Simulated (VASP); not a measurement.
# RbLuO2 (R-3m) in VASP: a series of runs

Runs on RbLuO2. Level: r2SCAN. Tasks: single point.

Program: VASP 6.6.1. These are calculated values, not measurements. Logs are shortened: lines on timing, memory, paths and dates and some standing lists are left out, and cuts for length are marked.

## Step 1: The cell of the first run

The structure is trigonal, space group R-3m (No. 166). The conventional cell has a = 3.360 Å, b = 3.360 Å, c = 19.164 Å, α = 90.00°, β = 90.00°, γ = 120.00°. Within 3.8 Å of Rb (site symmetry -3m) lie 6 O at 2.83 Å and 6 Rb at 3.36 Å and 6 Lu at 3.74 Å. Within 3.0 Å of Lu (site symmetry -3m) lie 6 O at 2.24 Å. Within 3.0 Å of O (site symmetry 3m) lie 3 Lu at 2.24 Å and 3 Rb at 2.83 Å and 3 O at 2.98 Å.

## Step 2: Single point, r2SCAN

File POSCAR:

```
RbLuO2
1.0
    1.6801424108      0.9700306732      6.3879988849
   -1.6801424108      0.9700306732      6.3879988849
    0.0000000000     -1.9400613463      6.3879988849
Rb Lu O
1 1 2
Direct
    0.0000000000      0.0000000000      0.0000000000
    0.5000000000      0.5000000000      0.5000000000
    0.2255293865      0.2255293865      0.2255293865
    0.7744706135      0.7744706135      0.7744706135
```

File INCAR.step1:

```
ALGO     = Normal         # electronic algorithm
EDIFF    = 1E-4           # SCF threshold, eV
ENCUT    = 520            # plane-wave cutoff, eV
GGA      = PE             # functional
ISMEAR   = 0              # smearing method
LASPH    = T              # aspherical terms in the spheres
LCHARG   = F              # write CHGCAR
LREAL    = F              # projectors in reciprocal space
LWAVE    = T              # write WAVECAR
NBANDS   = 31             # bands
NELM     = 80             # most SCF steps
PREC     = Accurate       # precision mode
SIGMA    = 0.01           # smearing width, eV
```

File INCAR.step2:

```
ALGO     = Normal         # electronic algorithm
EDIFF    = 1E-7           # SCF threshold, eV
ENCUT    = 520            # plane-wave cutoff, eV
ISIF     = 2              # what is computed and relaxed
ISMEAR   = 0              # smearing method
ISTART   = 1            
LASPH    = T              # aspherical terms in the spheres
LCHARG   = T              # write CHGCAR
LELF     = T              # ELF
LMIXTAU  = T            
LREAL    = F              # projectors in reciprocal space
LVHAR    = T            
LWAVE    = F              # write WAVECAR
METAGGA  = R2SCAN         # meta-GGA
NBANDS   = 31             # bands
NELM     = 80             # most SCF steps
PREC     = Accurate       # precision mode
SIGMA    = 0.01           # smearing width, eV
```

File KPOINTS:

```
k-points
0
Gamma
  8 8 8
```

Potentials or basis: VASP PAW PBE potentials, release 64 (Rb_sv, Lu, O).

Run with:

```sh
cat potpaw_PBE.64/Rb_sv/POTCAR potpaw_PBE.64/Lu/POTCAR potpaw_PBE.64/O/POTCAR > POTCAR
cp INCAR.step1 INCAR
mpirun -np 1 vasp_std > vasp.out
cp INCAR.step2 INCAR
mpirun -np 1 vasp_std > vasp.out
```

OUTCAR:

```text
EDIFF = 1E-7
   ENCUT = 520
   ISIF = 2
   ISMEAR = 0
   ISTART = 1
   LASPH = T
   LREAL = F
   METAGGA = R2SCAN
   NELM = 80
   PREC = Accurate

 ion  position               nearest neighbor table
   1  0.000  0.000  0.000-   4 2.83   4 2.83   3 2.83   3 2.83   4 2.83   3 2.83   2 3.74   2 3.74
                             2 3.74   2 3.74   2 3.74   2 3.74
   2  0.500  0.500  0.500-   3 2.24   3 2.24   4 2.24   4 2.24   3 2.24   4 2.24   1 3.74   1 3.74
                             1 3.74   1 3.74   1 3.74   1 3.74
   3  0.226  0.226  0.226-   2 2.24   2 2.24   2 2.24   1 2.83   1 2.83   1 2.83
   4  0.774  0.774  0.774-   2 2.24   2 2.24   2 2.24   1 2.83   1 2.83   1 2.83

  LATTYP: Found a trigonal (rhomboedric) cell.
 ALAT       =     6.6761042368
 COS(alpha) =     0.8733293593

  Lattice vectors:

 A1 = (   1.6801424108,   0.9700306732,   6.3879988849)
 A2 = (  -1.6801424108,   0.9700306732,   6.3879988849)
 A3 = (   0.0000000000,  -1.9400613463,   6.3879988849)

Analysis of symmetry for initial positions (statically):
=====================================================================
 Subroutine PRICEL returns:
 Original cell was already a primitive cell.

 Routine SETGRP: Setting up the symmetry group for a
 trigonal (rhombohedral) supercell.

 Subroutine GETGRP returns: Found 12 space group operations
 (whereof 12 operations were pure point group operations)
 out of a pool of 12 trial point group operations.

The static configuration has the point symmetry D_3d.

Analysis of symmetry for dynamics (positions and initial velocities):
=====================================================================
 Subroutine PRICEL returns:
 Original cell was already a primitive cell.

 Routine SETGRP: Setting up the symmetry group for a
 trigonal (rhombohedral) supercell.

 Subroutine GETGRP returns: Found 12 space group operations
 (whereof 12 operations were pure point group operations)
 out of a pool of 12 trial point group operations.

The dynamic configuration has the point symmetry D_3d.

 Subroutine INISYM returns: Found 12 space group operations
 (whereof 12 operations are pure point group operations),
 and found     1 'primitive' translations

----------------------------------------------------------------------------------------

                                     Primitive cell

  volume of cell :      62.4666

  direct lattice vectors                    reciprocal lattice vectors
     1.680142411  0.970030673  6.387998885     0.297593821  0.171815873  0.052181182
    -1.680142411  0.970030673  6.387998885    -0.297593821  0.171815873  0.052181182
     0.000000000 -1.940061346  6.387998885     0.000000000 -0.343631745  0.052181182

  length of vectors
     6.676104237  6.676104237  6.676104237     0.347571075  0.347571075  0.347571075

  position of ions in fractional coordinates (direct lattice)
     0.000000000  0.000000000  0.000000000
     0.500000000  0.500000000  0.500000000
     0.225529386  0.225529386  0.225529386
     0.774470614  0.774470614  0.774470614

  ion indices of the primitive-cell ions
   primitive index   ion index
                 1           1
                 2           2
                 3           3
                 4           4

----------------------------------------------------------------------------------------

 KPOINTS: k-points

Automatic generation of k-mesh.
 Grid dimensions read from file:
 generate k-points for:    8    8    8

 Generating k-lattice:

  Cartesian coordinates                     Fractional coordinates (reciprocal lattice)
     0.037199228  0.021476984  0.006522648     0.125000000  0.000000000  0.000000000
    -0.037199228  0.021476984  0.006522648     0.000000000  0.125000000  0.000000000
     0.000000000 -0.042953968  0.006522648     0.000000000  0.000000000  0.125000000

  Length of vectors
     0.043446384  0.043446384  0.043446384

  Shift w.r.t. Gamma in fractional coordinates (k-lattice)
     0.000000000  0.000000000  0.000000000

 Subroutine IBZKPT returns following result:
 ===========================================

 Found     65 irreducible k-points:

 Following reciprocal coordinates:
            Coordinates               Weight
  0.000000  0.000000  0.000000      1.000000
  0.125000  0.000000 -0.000000      6.000000
  0.250000  0.000000 -0.000000      6.000000
  0.375000  0.000000  0.000000      6.000000
  0.500000  0.000000 -0.000000      3.000000
  0.125000  0.125000  0.000000      6.000000
[... 16 lines left out ...]
  0.250000  0.125000  0.125000      6.000000
  0.375000  0.125000  0.125000      6.000000
 [... further k-points ...]
   k-points           NKPTS =     65   k-points in BZ     NKDIM =     65   number of bands    NBANDS=     31
   number of dos      NEDOS =    301   number of ions     NIONS =      4
   total plane-waves  NPLWV = 125000
   dimension x,y,z NGX =    50 NGY =   50 NGZ =   50
   dimension x,y,z NGXF=   100 NGYF=  100 NGZF=  100
   ions per type =               1   1   2
   NGX,Y,Z   is equivalent  to a cutoff of  12.45, 12.45, 12.45 a.u.
   NGXF,Y,Z  is equivalent  to a cutoff of  24.90, 24.90, 24.90 a.u.
 SYSTEM =  unknown system
   PREC   = accura    normal or accurate (medium, high low for compatibility)
   ISTART =      1    job   : 0-new  1-cont  2-samecut
   ICHARG =      0    charge: 1-file 2-atom 10-const
   ISPIN  =      1    spin polarized calculation?
   LNONCOLLINEAR =      F non collinear calculations
   LSORBIT =      F    spin-orbit coupling
   LASPH  =      T    aspherical Exc in radial PAW
   ENCUT  =  520.0 eV  38.22 Ry    6.18 a.u.  12.41 12.41 12.41*2*pi/ulx,y,z
   NELM   =     80;   NELMIN=  2; NELMDL=  0     # of ELM steps
   EDIFF  = 0.1E-06   stopping-criterion for ELM
   LREAL  =      F    real-space projection
   EDIFFG = 0.1E-05   stopping-criterion for IOM
   NSW    =      0    number of steps for IOM
   IBRION =     -1    ionic relax: 0-MD 1-quasi-New 2-CG
   NFREE  =      0    steps in history (QN), initial steepest desc. (CG)
   ISIF   =      2    stress and relaxation
   ISYM   =      2    0-nonsym 1-usesym 2-fastsym
   POTIM  = 0.5000    time-step for ionic-motion
   TEBEG  =    0.0;   TEEND  =   0.0 temperature during run
   PSTRESS=    0.0 pullay stress
   NELECT =      46.0000    total number of electrons
   NUPDOWN=      -1.0000    fix difference up-down
   EMIN   =  10.00;   EMAX   =-10.00  energy-range for DOS
   EFERMI =   0.00;   METHOD = LEGACY
   ISMEAR =     0;   SIGMA  =   0.01  broadening in eV -4-tet -1-fermi 0-gaus
   EFERMI_NEDOS =   21; number of points for ismear=-14 and -15
   IALGO  =     38    algorithm
   IMIX   =      4    mixing-type and parameters
     AMIX     =   0.40;   BMIX     =  1.00
     AMIX_MAG =   1.60;   BMIX_MAG =  1.00
  volume/ion in A,a.u.               =      15.62       105.39
  Fermi-wavevector in a.u.,A,eV,Ry     =   1.478353  2.793683 29.735919  2.185528
  Thomas-Fermi vector in A             =   2.592645
   LORBIT       =      0    0 simple, 1 ext, 2 COOP (PROOUT), +10 PAW based schemes
   METAGGA = R2SCAN    functional components
   LHFCALC =     F    Hartree Fock is set to
   AEXX    =    0.0000 exact exchange contribution
   IVDW    =     0    specifies the selected vdW correction
   LEPSILON=     F    determine dielectric tensor
   LRPA    =     F    only Hartree local field effects (RPA)
 non-spin polarized calculation
 Gauss-broadening in eV      SIGMA  =   0.01
  energy-cutoff  :      520.00
  volume of cell :       62.47
 maximum number of plane-waves:      1709
 NGX is ok and might be reduce to    50
   NGX = 25   NGY = 25   NGZ = 25

 number of electron      46.0000004 magnetization

 Free energy of the ion-electron system (eV)
  ---------------------------------------------------
  ext. energy  EPLUGINS =         0.00000000
  ---------------------------------------------------
  free energy    TOTEN  =       -75.71430751 eV

  energy without entropy =      -75.71430751  energy(sigma->0) =      -75.71430751

 E-fermi :   1.5845     XC(G=0): -11.4479

 val. band max:        1.3698415838   @ k =   0.0000   0.0000   0.0000
 cond. band min:       5.1326310759   @ k =   0.5000   0.5000   0.0000
 fundamental gap:      3.7627894922
 Fermi energy:         1.5844610341

 k-point     1 :       0.0000    0.0000    0.0000
  band No.  band energies     occupation
      1     -53.2977      2.00000
      2     -25.5963      2.00000
      3     -23.7730      2.00000
      4     -23.1301      2.00000
      5     -23.1301      2.00000
      6     -16.0317      2.00000
[... 23 lines left out ...]
     30      10.4613      0.00000
     31      10.6675      0.00000

 k-point     2 :       0.1250    0.0000   -0.0000
  band No.  band energies     occupation
      1     -53.2925      2.00000
      2     -25.5446      2.00000
      3     -23.7353      2.00000
      4     -23.2702      2.00000
      5     -23.1516      2.00000
      6     -15.8618      2.00000
[... 23 lines left out ...]
     30      10.9386      0.00000
     31      11.3589      0.00000

 k-point     3 :       0.2500    0.0000   -0.0000
  band No.  band energies     occupation
      1     -53.2800      2.00000
      2     -25.4159      2.00000
      3     -23.6634      2.00000
      4     -23.5626      2.00000
      5     -23.2031      2.00000
      6     -15.5541      2.00000
[... 23 lines left out ...]
     30      10.8968      0.00000
     31      12.1742      0.00000

 k-point     4 :       0.3750    0.0000    0.0000
  band No.  band energies     occupation
      1     -53.2674      2.00000
      2     -25.2816      2.00000
      3     -23.8851      2.00000
      4     -23.5295      2.00000
      5     -23.2540      2.00000
      6     -15.6569      2.00000
[... 23 lines left out ...]
     30      11.9150      0.00000
     31      12.5553      0.00000

 k-point     5 :       0.5000    0.0000   -0.0000
  band No.  band energies     occupation
      1     -53.2622      2.00000
      2     -25.2241      2.00000
      3     -23.9959      2.00000
      4     -23.4891      2.00000
      5     -23.2749      2.00000
      6     -15.7508      2.00000
[... 23 lines left out ...]
     30      11.9592      0.00000
     31      12.8160      0.00000
[... 542 lines left out ...]
     30      12.7841      0.00000
     31      12.9035      0.00000

 k-point    22 :       0.1250    0.1250    0.1250
  band No.  band energies     occupation
      1     -53.2976      2.00000
      2     -25.5978      2.00000
      3     -23.7700      2.00000
      4     -23.1301      2.00000
      5     -23.1301      2.00000
      6     -16.0551      2.00000
[... 23 lines left out ...]
     30      10.4466      0.00000
     31      10.5168      0.00000

 k-point    23 :       0.2500    0.1250    0.1250
  band No.  band energies     occupation
      1     -53.2925      2.00000
      2     -25.5465      2.00000
      3     -23.7314      2.00000
      4     -23.2704      2.00000
      5     -23.1516      2.00000
      6     -15.8916      2.00000
[... 23 lines left out ...]
     30      10.8712      0.00000
     31      11.0246      0.00000

 k-point    24 :       0.3750    0.1250    0.1250
  band No.  band energies     occupation
      1     -53.2800      2.00000
      2     -25.4172      2.00000
      3     -23.6624      2.00000
      4     -23.5614      2.00000
      5     -23.2031      2.00000
      6     -15.5516      2.00000
[... 23 lines left out ...]
     30      10.6772      0.00000
     31      12.0620      0.00000

 [... further k-points ...]
[... 5 lines left out ...]
  --------------------------------------------------------------------------------------
  -------------------------------------------------------------------------------------
  Total        2.0127749      2.0127749      1.8423722      0.0000000      0.0000000      0.0000000
  in kB       51.6247725     51.6247725     47.2541880      0.0000000      0.0000000      0.0000000
  external PRESSURE =      50.1679110 kB  Pullay stress =       0.0000000 kB

 VOLUME and BASIS-vectors are now :
 -----------------------------------------------------------------------------
  energy-cutoff  :      520.00
  volume of cell :       62.47
      direct lattice vectors                 reciprocal lattice vectors
     1.680142411  0.970030673  6.387998885     0.297593821  0.171815873  0.052181182
    -1.680142411  0.970030673  6.387998885    -0.297593821  0.171815873  0.052181182
     0.000000000 -1.940061346  6.387998885     0.000000000 -0.343631745  0.052181182

 POSITION                                       TOTAL-FORCE (eV/Angst)
 -----------------------------------------------------------------------------------
      0.00000      0.00000      0.00000         0.000000      0.000000     -0.000000
      0.00000      0.00000      9.58200         0.000000     -0.000000     -0.000000
      0.00000      0.00000      4.32204         0.000000      0.000000      0.093009
      0.00000      0.00000     14.84195         0.000000     -0.000000     -0.093009
 -----------------------------------------------------------------------------------
    total drift:                                0.000000      0.000000      0.000000

  FREE ENERGIE OF THE ION-ELECTRON SYSTEM (eV)
  ---------------------------------------------------
  free  energy   TOTEN  =       -75.7143075146 eV

  energy  without entropy=      -75.7143075146  energy(sigma->0) =      -75.71430751
```

Wall time 53 min (1 thread of Intel Xeon Platinum 8375C at 2.90GHz (Ice Lake), shared host); peak memory 0.5 GiB.

Results:

```
Free energy            : -75.7143 eV
Pressure               : 5.0 GPa
Largest force          : 0.093 eV/Å
Band gap on the k mesh : 3.76 eV (least direct gap 4.09 eV)
```

Forces on the atoms (eV/Å):
```
Rb   0.000  0.000  0.000
Lu   0.000  0.000  0.000
O    0.000  0.000  0.093
O    0.000  0.000 -0.093
```

Stress tensor (GPa, compression positive):
```
5.16 0.00 0.00
0.00 5.16 0.00
0.00 0.00 4.73
```

Caveat: the cell stands under pressure; the PAW data sets were made with another functional, which shifts forces and pressure a little; spin-orbit coupling is left out, which moves the levels of the heavy elements. A k mesh can miss the band edges.

## Step 3: Single point, r2SCAN

This run uses another cell than the first one, of 15.91 Å³/atom.

File POSCAR:

```
RbLuO2
1.0
    1.6897224981      0.9755617391      6.4344992958
   -1.6897224981      0.9755617391      6.4344992958
    0.0000000000     -1.9511234782      6.4344992958
Rb Lu O
1 1 2
Direct
    0.0000000000      0.0000000000      0.0000000000
    0.5000000000      0.5000000000      0.5000000000
    0.2250976609      0.2250976609      0.2250976609
    0.7749023391      0.7749023391      0.7749023391
```

File INCAR.step1:

```
SYSTEM = RbLuO2
  PREC = Accurate
  ENCUT = 520
  ISMEAR = 0
  SIGMA = 0.01
  LREAL = .False.
  LASPH = .True.
  NELM = 100
  NBANDS = 31
  GGA = PE
  ALGO = Normal
  EDIFF = 1E-4
  LWAVE = .True.
  LCHARG = .False.
```

File INCAR.step2:

```
SYSTEM = RbLuO2
  PREC = Accurate
  ENCUT = 520
  EDIFF = 1E-6
  ISMEAR = 0
  SIGMA = 0.01
  LREAL = .False.
  LASPH = .True.
  NELM = 100
  ALGO = Normal
  ISIF = 2
  LWAVE = .False.
  LCHARG = .False.
  METAGGA = R2SCAN
  LMIXTAU = .True.
  NBANDS = 31
  ISTART = 1
```

File KPOINTS:

```
regular mesh
0
Gamma
  8 8 8
  0 0 0
```

Potentials or basis: VASP PAW PBE potentials, release 64 (Rb_sv, Lu, O).

Run with:

```sh
cat potpaw_PBE.64/Rb_sv/POTCAR potpaw_PBE.64/Lu/POTCAR potpaw_PBE.64/O/POTCAR > POTCAR
cp INCAR.step1 INCAR
mpirun -np 1 vasp_std > vasp.out
cp INCAR.step2 INCAR
mpirun -np 1 vasp_std > vasp.out
```

Run time: 45 min. Hardware: 1 thread of Intel Xeon Platinum 8375C at 2.90GHz (Ice Lake), shared host; peak memory 0.49 GiB.

It converged, with:

* Free energy: -75.7437 eV
* Pressure: 3.0 GPa
* Largest force: 0.088 eV/Å
* Band gap on the k mesh: 3.78 eV (least direct gap 4.11 eV)

Forces in eV/Å, atoms in the order of the input:
```
Rb   0.000  0.000  0.000
Lu   0.000  0.000  0.000
O    0.000  0.000  0.088
O    0.000  0.000 -0.088
```

Stress tensor (GPa, compression positive):
```
3.10 0.00 0.00
0.00 3.10 0.00
0.00 0.00 2.70
```

Levels at points of the mesh, in eV from the valence-band top:
| k point | band 20 | band 21 | band 22 | band 23 | band 24 | band 25 | band 26 | band 27 |
| --- | --- | --- | --- | --- | --- | --- | --- | --- |
| (0.00, 0.00, 0.00) | -1.62 | -0.08 | 0.00 | 0.00 | 4.25 | 5.68 | 6.85 | 6.85 |
| (0.50, 0.00, 0.00) | -1.60 | -1.37 | -0.70 | -0.59 | 4.86 | 5.32 | 7.84 | 7.93 |
| (0.50, 0.50, 0.00) | -1.69 | -1.36 | -0.48 | -0.33 | 3.78 | 6.71 | 7.45 | 8.97 |
| (0.50, 0.50, 0.50) | -1.62 | -0.57 | -0.07 | -0.07 | 4.90 | 6.05 | 7.08 | 7.08 |

Caveat: the PAW data sets were made with another functional, which shifts forces and pressure a little; spin-orbit coupling is left out, which moves the levels of the heavy elements.

[end of part 1 of 2]
